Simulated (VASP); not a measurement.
Here is a VASP 6.6.1 calculation.

Contents of INCAR:

```
SYSTEM = MoAs2
PREC = Accurate ; ENCUT = 520
EDIFF = 1E-7 ; ISMEAR = -1
SIGMA = 0.05 ; LREAL = .FALSE.
LASPH = .TRUE. ; NELM = 100
ALGO = Normal ; ISIF = 2
LWAVE = .FALSE. ; LCHARG = .FALSE.
LDIPOL = .TRUE. ; IDIPOL = 3
DIPOL = 0.5 0.5 0.500 ; GGA = PE
NBANDS = 60
```

The input KPOINTS:

```
Automatic mesh
0
G
  9 9 1
  0 0 0
```

POSCAR

```
MoAs2
1.0
    3.3245927134      0.0000000000      0.0000000000
   -1.6622963567      4.5349751342      0.0000000000
    0.0000000000      0.0000000000     28.0788760494
As Mo
8 4
Direct
    0.7864699636      0.5729399273      0.2671047084
    0.4871724567      0.9743449133      0.3544507824
    0.7694824494      0.5389648988      0.4050360068
    0.4701849424      0.9403698849      0.4923820808
    0.2053549323      0.4107098646      0.5076179192
    0.9060574253      0.8121148507      0.5949639932
    0.1883674181      0.3767348362      0.6455492176
    0.8890699111      0.7781398223      0.7328952916
    0.1976063245      0.3952126490      0.3310811359
    0.0590485816      0.1180971631      0.4284056533
    0.6164912932      0.2329825864      0.5715943467
    0.4779335503      0.9558671005      0.6689188641
```

Potentials or basis: VASP PAW PBE potentials, release 64 (As, Mo_sv).

The run is started by

```console
$ cat potpaw_PBE.64/As/POTCAR potpaw_PBE.64/Mo_sv/POTCAR > POTCAR
$ mpirun -np 1 vasp_std > vasp.out
```

(1) What does it give for the band gap on the k mesh?

(2) What does it give for the largest force?

## Answers

(1) none (metal or under the smearing width).

(2) 0.628 eV/Å.

Timing: the PBE single point behind this (12 atoms in its input) needed 13 min of wall time on one MPI rank of Intel Xeon 6975P-C (Granite Rapids). The host was shared with other jobs, which can slow a run.
